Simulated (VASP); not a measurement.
# BN: Raman and infrared lines

Aim: the Raman spectrum of BN from finite differences. The cell has space group Fmm2, a computed entry that need not be the common form of this compound. The start is a computed cell from the Materials Project.

Program: VASP 6.6.1. Level of theory: LDA; plane waves and PAW (N, B), in the first sound run; inputs show where later runs differ. Results are calculated unless marked as measured.

## (1) The starting structure

Symmetry: Fmm2, No. 42, orthorhombic system. The conventional cell has a = 2.503 Å, b = 6.991 Å, c = 4.332 Å, α = 90.00°, β = 90.00°, γ = 90.00°. Nearest to N lie 3 B at 1.44 Å. Nearest to B lie 3 N at 1.44 Å. Farther neighbours and most contacts between anions are not listed.

Coordinates:

```cif
data_structure
_symmetry_space_group_name_H-M 'P 1'
_symmetry_Int_Tables_number 1
_cell_length_a 4.1121
_cell_length_b 2.5017
_cell_length_c 3.7127
_cell_angle_alpha 80.290
_cell_angle_beta 36.846
_cell_angle_gamma 62.865
_cell_volume 18.95
loop_
_atom_site_label
_atom_site_type_symbol
_atom_site_fract_x
_atom_site_fract_y
_atom_site_fract_z
_atom_site_occupancy
N1 N 0.66665 0.66665 0.33335 1
B2 B 0.00005 0.00005 0.99995 1
```

## (2) Relaxation

Cell and atoms are relaxed first, so that what follows belongs to a calculated equilibrium. The thresholds are tight because second derivatives come next.

INCAR reads:

```
SYSTEM = BN
PREC = Accurate
ENCUT = 520
EDIFF = 1E-08
NELM = 100
ISMEAR = 0
SIGMA = 0.01
LREAL = .FALSE.
ALGO = Normal
GGA = CA
NBANDS = 10
LWAVE = .FALSE.
LCHARG = .FALSE.
KPAR = 2
IBRION = 2
NSW = 60
ISIF = 3
EDIFFG = -0.001
```

POSCAR reads:

```
BN
1.0
    0.0000000000      3.4953158300      2.1660912400
    1.2516321000      0.0000000000      2.1660912400
    1.2516321000      3.4953158300      0.0000000000
N B
1 1
Direct
    0.6666513400      0.6666513400      0.3333486600
    0.0000486500      0.0000486500      0.9999513500
```

KPOINTS reads:

```
Automatic mesh
0
Gamma
12 12 12
0 0 0
```

Potentials, in the order of the species: N and B (PBE family, release 64).

The run is started by

```console
$ mpirun -np 2 vasp_std
```

The log of the run:

```text
[banner, memory and clock lines left out]
running    2 mpi-ranks, on    1 nodes
 distrk:  each k-point on    1 cores,    2 groups
 distr:  one band on    1 cores,    1 groups

 POSCAR found type information on POSCAR N B
 POSCAR found :  2 types and       2 ions
|                                                                             |
|               ----> ADVICE to this user running VASP <----                  |
|                                                                             |
|     You enforced a specific xc type in the INCAR file but a different       |
|     [... a line on the potential file left out ...]
|     I HOPE YOU KNOW WHAT YOU ARE DOING!                                     |
|                                                                             |

 LDA part: xc-table for (Slater(with rela. corr.)+CA(PZ))
 , standard interpolation
 POSCAR, INCAR and KPOINTS ok, starting setup
 FFT: planning ... GRIDC
 FFT: planning ... GRID_SOFT
 FFT: planning ... GRID
 WAVECAR not read
 entering main loop
       N       E                     dE             d eps       ncg     rms          rms(c)
DAV:   1     0.126160687116E+02    0.12616E+02   -0.46834E+03  5720   0.750E+02
DAV:   2    -0.202357655967E+02   -0.32852E+02   -0.31779E+02  6886   0.166E+02
DAV:   3    -0.210339984819E+02   -0.79823E+00   -0.79699E+00  6636   0.252E+01
DAV:   4    -0.210366614222E+02   -0.26629E-02   -0.26628E-02  6482   0.157E+00
DAV:   5    -0.210366723486E+02   -0.10926E-04   -0.10926E-04  6604   0.886E-02    0.784E+00
DAV:   6    -0.194022294289E+02    0.16344E+01   -0.55111E+00  6566   0.138E+01    0.360E+00
DAV:   7    -0.192159675065E+02    0.18626E+00   -0.25084E-01  6342   0.385E+00    0.215E+00
DAV:   8    -0.191613486592E+02    0.54619E-01   -0.13975E-01  6308   0.233E+00    0.259E-01
DAV:   9    -0.191610113286E+02    0.33733E-03   -0.25400E-03  6170   0.445E-01    0.138E-01
DAV:  10    -0.191610129918E+02   -0.16632E-05   -0.20904E-04  6474   0.134E-01    0.232E-02
DAV:  11    -0.191610169047E+02   -0.39129E-05   -0.12411E-05  6404   0.248E-02    0.154E-02
DAV:  12    -0.191610163329E+02    0.57185E-06   -0.33571E-06  6334   0.125E-02    0.593E-04
DAV:  13    -0.191610163452E+02   -0.12333E-07   -0.90097E-08  6386   0.309E-03    0.471E-04
DAV:  14    -0.191610163462E+02   -0.10309E-08   -0.10030E-09  3584   0.253E-04
   1 F= -.19161016E+02 E0= -.19161016E+02  d E =-.191610E+02
 curvature:   0.00 expect dE= 0.000E+00 dE for cont linesearch  0.000E+00
 trial: gam= 0.00000 g(F)=  0.109E-04 g(S)=  0.139E-01 ort = 0.000E+00 (trialstep = 0.100E+01)
 search vector abs. value=  0.139E-01
 bond charge predicted
       N       E                     dE             d eps       ncg     rms          rms(c)
DAV:   1    -0.191685750006E+02   -0.75587E-02   -0.47840E-01  6176   0.626E+00    0.864E-01
DAV:   2    -0.191557743269E+02    0.12801E-01   -0.51243E-02  6304   0.152E+00    0.270E-01
DAV:   3    -0.191551019755E+02    0.67235E-03   -0.21537E-03  6224   0.409E-01    0.112E-01
DAV:   4    -0.191548315366E+02    0.27044E-03   -0.25050E-04  6590   0.116E-01    0.357E-02
DAV:   5    -0.191548122444E+02    0.19292E-04   -0.35499E-05  6570   0.427E-02    0.168E-02
DAV:   6    -0.191548122800E+02   -0.35613E-07   -0.10560E-06  6284   0.921E-03    0.231E-03
DAV:   7    -0.191548122467E+02    0.33285E-07   -0.15488E-07  6586   0.258E-03    0.251E-04
DAV:   8    -0.191548122472E+02   -0.45475E-09   -0.35851E-09  3274   0.636E-04
   2 F= -.19154812E+02 E0= -.19154812E+02  d E =0.620410E-02
[... from here on, the cycles between the ionic steps are left out ...]
   3 F= -.19163470E+02 E0= -.19163470E+02  d E =-.245318E-02
   4 F= -.19163469E+02 E0= -.19163469E+02  d E =-.245299E-02
   5 F= -.19163943E+02 E0= -.19163943E+02  d E =-.473390E-03
   6 F= -.19165241E+02 E0= -.19165241E+02  d E =-.177169E-02
   7 F= -.19167213E+02 E0= -.19167213E+02  d E =-.374319E-02
   8 F= -.19167806E+02 E0= -.19167806E+02  d E =-.433671E-02
   9 F= -.19168205E+02 E0= -.19168205E+02  d E =-.473588E-02
  10 F= -.19168321E+02 E0= -.19168321E+02  d E =-.115604E-03
  11 F= -.19168640E+02 E0= -.19168640E+02  d E =-.434432E-03
  12 F= -.19169150E+02 E0= -.19169150E+02  d E =-.944804E-03
  13 F= -.19169649E+02 E0= -.19169649E+02  d E =-.144399E-02
  14 F= -.19169663E+02 E0= -.19169663E+02  d E =-.145828E-02
  15 F= -.19169663E+02 E0= -.19169663E+02  d E =-.145789E-02
  16 F= -.19169666E+02 E0= -.19169666E+02  d E =-.275329E-05
  17 F= -.19169672E+02 E0= -.19169672E+02  d E =-.850714E-05
  18 F= -.19169672E+02 E0= -.19169672E+02  d E =-.886423E-05
  19 F= -.19169674E+02 E0= -.19169674E+02  d E =-.105354E-04
  20 F= -.19169674E+02 E0= -.19169674E+02  d E =-.660762E-06
 trial-energy change:   -0.000001  1 .order   -0.000001   -0.000001   -0.000000
 step:   0.2901(harm=  0.2901)  dis= 0.00008  next Energy=   -19.169675 (dE=-0.873E-06)
 bond charge predicted
       N       E                     dE             d eps       ncg     rms          rms(c)
DAV:   1    -0.191696765758E+02   -0.22754E-05   -0.76699E-05  5762   0.655E-02    0.705E-03
DAV:   2    -0.191696749424E+02    0.16333E-05   -0.44032E-06  6414   0.147E-02    0.276E-03
DAV:   3    -0.191696746138E+02    0.32860E-06   -0.52312E-07  6292   0.515E-03    0.108E-03
DAV:   4    -0.191696745548E+02    0.59018E-07   -0.12553E-07  6374   0.237E-03    0.296E-04
DAV:   5    -0.191696745541E+02    0.69201E-09   -0.43862E-09  3146   0.520E-04
  21 F= -.19169675E+02 E0= -.19169675E+02  d E =-.915133E-06
 curvature:  -1.10 expect dE=-0.920E-07 dE for cont linesearch -0.822E-09
 trial: gam= 0.02587 g(F)=  0.841E-10 g(S)=  0.834E-07 ort = 0.185E-06 (trialstep = 0.174E+00)
 search vector abs. value=  0.124E-06
 reached required accuracy - stopping structural energy minimisation
```

It took 2.5 min on 2 MPI ranks of AMD EPYC 9R45, shared host; peak memory 0.29 GiB.

Lines that name or quote the potential files are left out of all logs, and their timing lines are given in words.

Parts of OUTCAR (step 2):

```text
ion  position               nearest neighbor table
   1  0.667  0.667  0.333-   2 1.44   2 1.44   2 1.44
   2  0.000  0.000  1.000-   1 1.44   1 1.44   1 1.44

  LATTYP: Found a face centered orthorhombic cell.
 ALAT       =     2.5032642000
 B/A-ratio  =     1.7306133647
 C/A-ratio  =     2.7926064137

 Subroutine GETGRP returns: Found  4 space group operations
 (whereof  4 operations were pure point group operations)

The static configuration has the point symmetry C_2v.

 Found    280 irreducible k-points:

   k-points           NKPTS =    280   k-points in BZ     NKDIM =    280   number of bands    NBANDS=     10

   dimension x,y,z NGX =    32 NGY =   20 NGZ =   28
   dimension x,y,z NGXF=    64 NGYF=   40 NGZF=   56

   ENCUT  =  520.0 eV  38.22 Ry    6.18 a.u.   7.65  4.65  6.90*2*pi/ulx,y,z

   NELECT =       8.0000    total number of electrons

 k-points in reciprocal lattice and weights: Automatic mesh
   0.00000000  0.00000000  0.00000000       0.001
   0.08333333  0.00000000 -0.00000000       0.005
   0.16666667  0.00000000 -0.00000000       0.005
   0.25000000  0.00000000  0.00000000       0.005
   0.33333333  0.00000000  0.00000000       0.005
   0.41666667  0.00000000 -0.00000000       0.005
   0.50000000  0.00000000  0.00000000       0.002
   0.08333333  0.08333333  0.00000000       0.001
   0.16666667  0.08333333 -0.00000000       0.005
[...]
-0.08333333  0.41666667  0.50000000       0.001
   0.00000000  0.50000000  0.50000000       0.001

 average (electrostatic) potential at core
       1 -64.5989       2 -28.6797

 E-fermi :   2.5703

 k-point     1 :       0.0000    0.0000    0.0000
  band No.  band energies     occupation
      1     -15.4583      2.00000
      2      -1.8286      2.00000
      3       0.9493      2.00000
      4       0.9533      2.00000
      5       7.3224      0.00000
      6      13.8545      0.00000
      7      13.9794      0.00000
      8      15.4639      0.00000
      9      17.4378      0.00000
    ...

 k-point     2 :       0.0833    0.0000   -0.0000
  band No.  band energies     occupation
      1     -15.3147      2.00000
      2      -1.7152      2.00000
      3       0.3976      2.00000
      4       0.6867      2.00000
      5       7.6551      0.00000
      6      13.8671      0.00000
      7      14.4900      0.00000
      8      14.9495      0.00000
      9      17.8861      0.00000
    ...

 k-point     3 :       0.1667    0.0000   -0.0000
  band No.  band energies     occupation
      1     -14.8921      2.00000
      2      -1.3896      2.00000
      3      -0.9776      2.00000
      4       0.0459      2.00000
      5       8.5240      0.00000
      6      13.5699      0.00000
      7      13.7455      0.00000
      8      16.1130      0.00000
      9      18.9674      0.00000
    ...

  Total        0.0018132     -0.0002957      0.0002903      0.0000000      0.0000000      0.0000000
  in kB        0.1664442     -0.0271405      0.0266451      0.0000000      0.0000000      0.0000000
  external PRESSURE =       0.0553163 kB  Pullay stress =       0.0000000 kB

  energy-cutoff  :      520.00
  volume of cell :       17.45
      direct lattice vectors                 reciprocal lattice vectors
     0.000000000  3.247030645  2.155761303    -0.401048742  0.153986844  0.231936625
     1.246731253  0.000000000  2.155761303     0.401048742 -0.153986844  0.231936625
     1.246731253  3.247030645  0.000000000     0.401048742  0.153986844 -0.231936625

 POSITION                                       TOTAL-FORCE (eV/Angst)
 -----------------------------------------------------------------------------------
      1.24673      3.24703      2.87390         0.000000      0.000000      0.000030
      1.24673      3.24703      0.00059         0.000000      0.000000     -0.000030
 -----------------------------------------------------------------------------------
    total drift:                                0.000001     -0.000003     -0.000041

  FREE ENERGIE OF THE ION-ELECTRON SYSTEM (eV)
  ---------------------------------------------------
  free  energy   TOTEN  =       -19.1696745541 eV

  energy  without entropy=      -19.1696745541  energy(sigma->0) =      -19.16967455

 reached required accuracy - stopping structural energy minimisation

[... 3 further parts left out ...]
```

CONTCAR:

```
BN
   1.00000000000000
     0.0000000000000000    3.2470306454678846    2.1557613032881537
     1.2467312529360122    0.0000000000000000    2.1557613032881537
     1.2467312529360122    3.2470306454678846    0.0000000000000000
  N               B
     1     1
Direct
     0.6665635119813434    0.6665635119813434    0.3334364880186564
     0.0001364780186544    0.0001364780186544    0.9998635219813455
```

The PAW data sets were made with PBE, though LDA sets exist; this is a small mismatch. The run keeps the 4 symmetry operations of its start, so it cannot find a distortion of lower symmetry.

Relaxation path:

```
step  energy less that of the first step (eV)  largest force (eV/Å)  pressure (GPa)  volume (Å³)
   1                                   0.0000                0.0106           -3.38        18.95
   2                                   0.0062                0.0368            5.78        18.41
   3                                  -0.0025                0.0045           -0.33        18.76
   4                                  -0.0025                0.0049           -0.26        18.76
   5                                  -0.0029                0.0128           -0.25        18.70
   6                                  -0.0042                0.0660           -0.20        18.51
   7                                  -0.0062                0.1735           -0.07        18.14
   8                                  -0.0068                0.3926            0.33        17.41
   9                                  -0.0072                0.2949            0.13        17.73
  10                                  -0.0073                0.2834            0.12        17.72
  11                                  -0.0076                0.2491            0.11        17.68
  12                                  -0.0081                0.1807            0.09        17.60
  13                                  -0.0086                0.0453            0.06        17.45
  14                                  -0.0086                0.0177            0.06        17.41
  15                                  -0.0086                0.0232            0.06        17.42
  16                                  -0.0086                0.0210            0.05        17.42
  17                                  -0.0087                0.0143            0.03        17.44
  18                                  -0.0087                0.0011           -0.02        17.47
  19                                  -0.0087                0.0074            0.00        17.46
  20                                  -0.0087                0.0037            0.01        17.46
  21                                  -0.0087                0.0000            0.01        17.45
```

```
conventional cell, symmetrised  before  after  change
                         a (Å)   2.503  2.493  -0.4 %
                         b (Å)   6.991  6.494  -7.1 %
                         c (Å)   4.332  4.312  -0.5 %
              volume (Å³/atom)    9.48   8.73  -7.9 %
```

Final coordinates:

```
N B
1.0
     0.00000    3.24703    2.15576
     1.24673    0.00000    2.15576
     1.24673    3.24703    0.00000
N B
1 1
Direct
  0.66656 0.66656 0.33344
  0.00014 0.00014 0.99986
```

This step gave:

* free energy (TOTEN): -19.17 eV
* Fermi energy: 2.570 eV
* pressure: 0.005532 GPa

At LDA, with these data sets, the largest force is down to 3.0e-5 eV/Å, and the volume now lies -7.9 % from that of the session's start.

## (3) Relaxation

The volume changed, so the plane-wave basis no longer fits the cell; a second relaxation starts from a basis rebuilt for the new cell, with the mesh that the input shows.

INCAR is that of step 2.

POSCAR reads:

```
BN
1.0
    0.0000000000      3.2470306455      2.1557613033
    1.2467312529      0.0000000000      2.1557613033
    1.2467312529      3.2470306455      0.0000000000
N B
1 1
Direct
    0.6665635120      0.6665635120      0.3334364880
    0.0001364780      0.0001364780      0.9998635220
```

KPOINTS is that of step 2.

The run is started by

```console
$ mpirun -np 2 vasp_std
```

The log of the run:

```text
[banner, memory and clock lines left out]
running    2 mpi-ranks, on    1 nodes
[...]
[... a notice as in an earlier step ...]

 LDA part: xc-table for (Slater(with rela. corr.)+CA(PZ))
 , standard interpolation
 POSCAR, INCAR and KPOINTS ok, starting setup
[...]
entering main loop
       N       E                     dE             d eps       ncg     rms          rms(c)
DAV:   1     0.111796016494E+02    0.11180E+02   -0.47104E+03  5744   0.755E+02
DAV:   2    -0.203111255696E+02   -0.31491E+02   -0.30105E+02  6768   0.167E+02
DAV:   3    -0.210408166973E+02   -0.72969E+00   -0.72863E+00  6742   0.241E+01
DAV:   4    -0.210427825633E+02   -0.19659E-02   -0.19658E-02  6356   0.135E+00
[...]
DAV:  11    -0.191677923162E+02   -0.21664E-05   -0.72528E-06  6402   0.197E-02    0.140E-02
DAV:  12    -0.191677919633E+02    0.35291E-06   -0.20372E-06  6360   0.980E-03    0.413E-04
DAV:  13    -0.191677919726E+02   -0.92475E-08   -0.55334E-08  6354   0.244E-03
   1 F= -.19167792E+02 E0= -.19167792E+02  d E =-.191678E+02
[... from here on, the cycles between the ionic steps are left out ...]
   2 F= -.19167795E+02 E0= -.19167795E+02  d E =-.289185E-05
   3 F= -.19167795E+02 E0= -.19167795E+02  d E =-.312186E-05
   4 F= -.19167798E+02 E0= -.19167798E+02  d E =-.330783E-05
   5 F= -.19167807E+02 E0= -.19167807E+02  d E =-.117811E-04
   6 F= -.19167817E+02 E0= -.19167817E+02  d E =-.222738E-04
   7 F= -.19167813E+02 E0= -.19167813E+02  d E =-.178683E-04
   8 F= -.19167820E+02 E0= -.19167820E+02  d E =-.245542E-04
   9 F= -.19167816E+02 E0= -.19167816E+02  d E =0.391031E-05
  10 F= -.19167820E+02 E0= -.19167820E+02  d E =-.664224E-06
  11 F= -.19167820E+02 E0= -.19167820E+02  d E =0.469489E-06
  12 F= -.19167820E+02 E0= -.19167820E+02  d E =-.158642E-06
[...]
reached required accuracy - stopping structural energy minimisation
```

Wall time 84 s (2 MPI ranks); peak memory 0.27 GiB.

Parts of OUTCAR (step 3):

```text
  Total       -0.0007297      0.0000392     -0.0005351      0.0000000      0.0000000      0.0000000
  in kB       -0.0667031      0.0035816     -0.0489146      0.0000000      0.0000000      0.0000000
  external PRESSURE =      -0.0373454 kB  Pullay stress =       0.0000000 kB

 POSITION                                       TOTAL-FORCE (eV/Angst)
 -----------------------------------------------------------------------------------
      1.24680      3.26028      2.87420         0.000000      0.000000     -0.000054
      1.24680      3.26028      0.00057        -0.000000      0.000000      0.000054
 -----------------------------------------------------------------------------------
    total drift:                                0.000002      0.000012     -0.000061

  FREE ENERGIE OF THE ION-ELECTRON SYSTEM (eV)
  ---------------------------------------------------
  free  energy   TOTEN  =       -19.1678204715 eV

  energy  without entropy=      -19.1678204715  energy(sigma->0) =      -19.16782047

[... 2 parts as in an earlier step ...]

[... 2 further parts left out ...]
[key lines of the parts left out:]
E-fermi :   2.5363
```

The steps of the relaxation:

```
step  energy less that of the first step (eV)  largest force (eV/Å)  pressure (GPa)  volume (Å³)
   1                                   0.0000                0.0000            0.09        17.45
   2                                   0.0000                0.0004           -0.06        17.47
   3                                   0.0000                0.0003           -0.03        17.46
   4                                   0.0000                0.0001           -0.03        17.47
   5                                   0.0000                0.0013           -0.02        17.48
   6                                   0.0000                0.0036            0.00        17.51
   7                                   0.0000                0.0083            0.03        17.56
   8                                   0.0000                0.0054            0.01        17.52
   9                                   0.0000                0.0192           -0.03        17.53
  10                                   0.0000                0.0015            0.00        17.53
  11                                   0.0000                0.0029           -0.02        17.53
  12                                   0.0000                0.0001            0.00        17.53
```

```
conventional cell, symmetrised  before  after  change
                         a (Å)   2.493  2.494  +0.0 %
                         b (Å)   6.494  6.521  +0.4 %
                         c (Å)   4.312  4.312  +0.0 %
              volume (Å³/atom)    8.73   8.76  +0.4 %
```

Final coordinates:

```cif
data_structure
_symmetry_space_group_name_H-M 'P 1'
_symmetry_Int_Tables_number 1
_cell_length_a 3.9087
_cell_length_b 2.4905
_cell_length_c 3.4905
_cell_angle_alpha 79.699
_cell_angle_beta 38.823
_cell_angle_gamma 61.478
_cell_volume 17.53
loop_
_atom_site_label
_atom_site_type_symbol
_atom_site_fract_x
_atom_site_fract_y
_atom_site_fract_z
_atom_site_occupancy
N1 N 0.66657 0.66657 0.33343 1
B2 B 0.00013 0.00013 0.99987 1
```

Numbers from this step:

| Quantity | Value |
| --- | --- |
| Fermi energy | 2.536 eV |
| pressure | -0.003735 GPa |

At LDA, with these data sets, the largest force is down to 5.4e-5 eV/Å, and the volume now lies -7.5 % from that of the session's start.

[end of part 1 of 4]

[Lines on the potential files, build, host, timing and source positions are cut from VASP's logs without a mark.]

[Logs are printed without paths, hosts, clocks, repeated set-up lines and the standing remarks that a program may print on its own settings, such as how far it seeks lower states.]

[Hosts, paths, dates, database ids (printed as entryN), source tags and the programs' standing remarks are cut or masked in the printed files.]
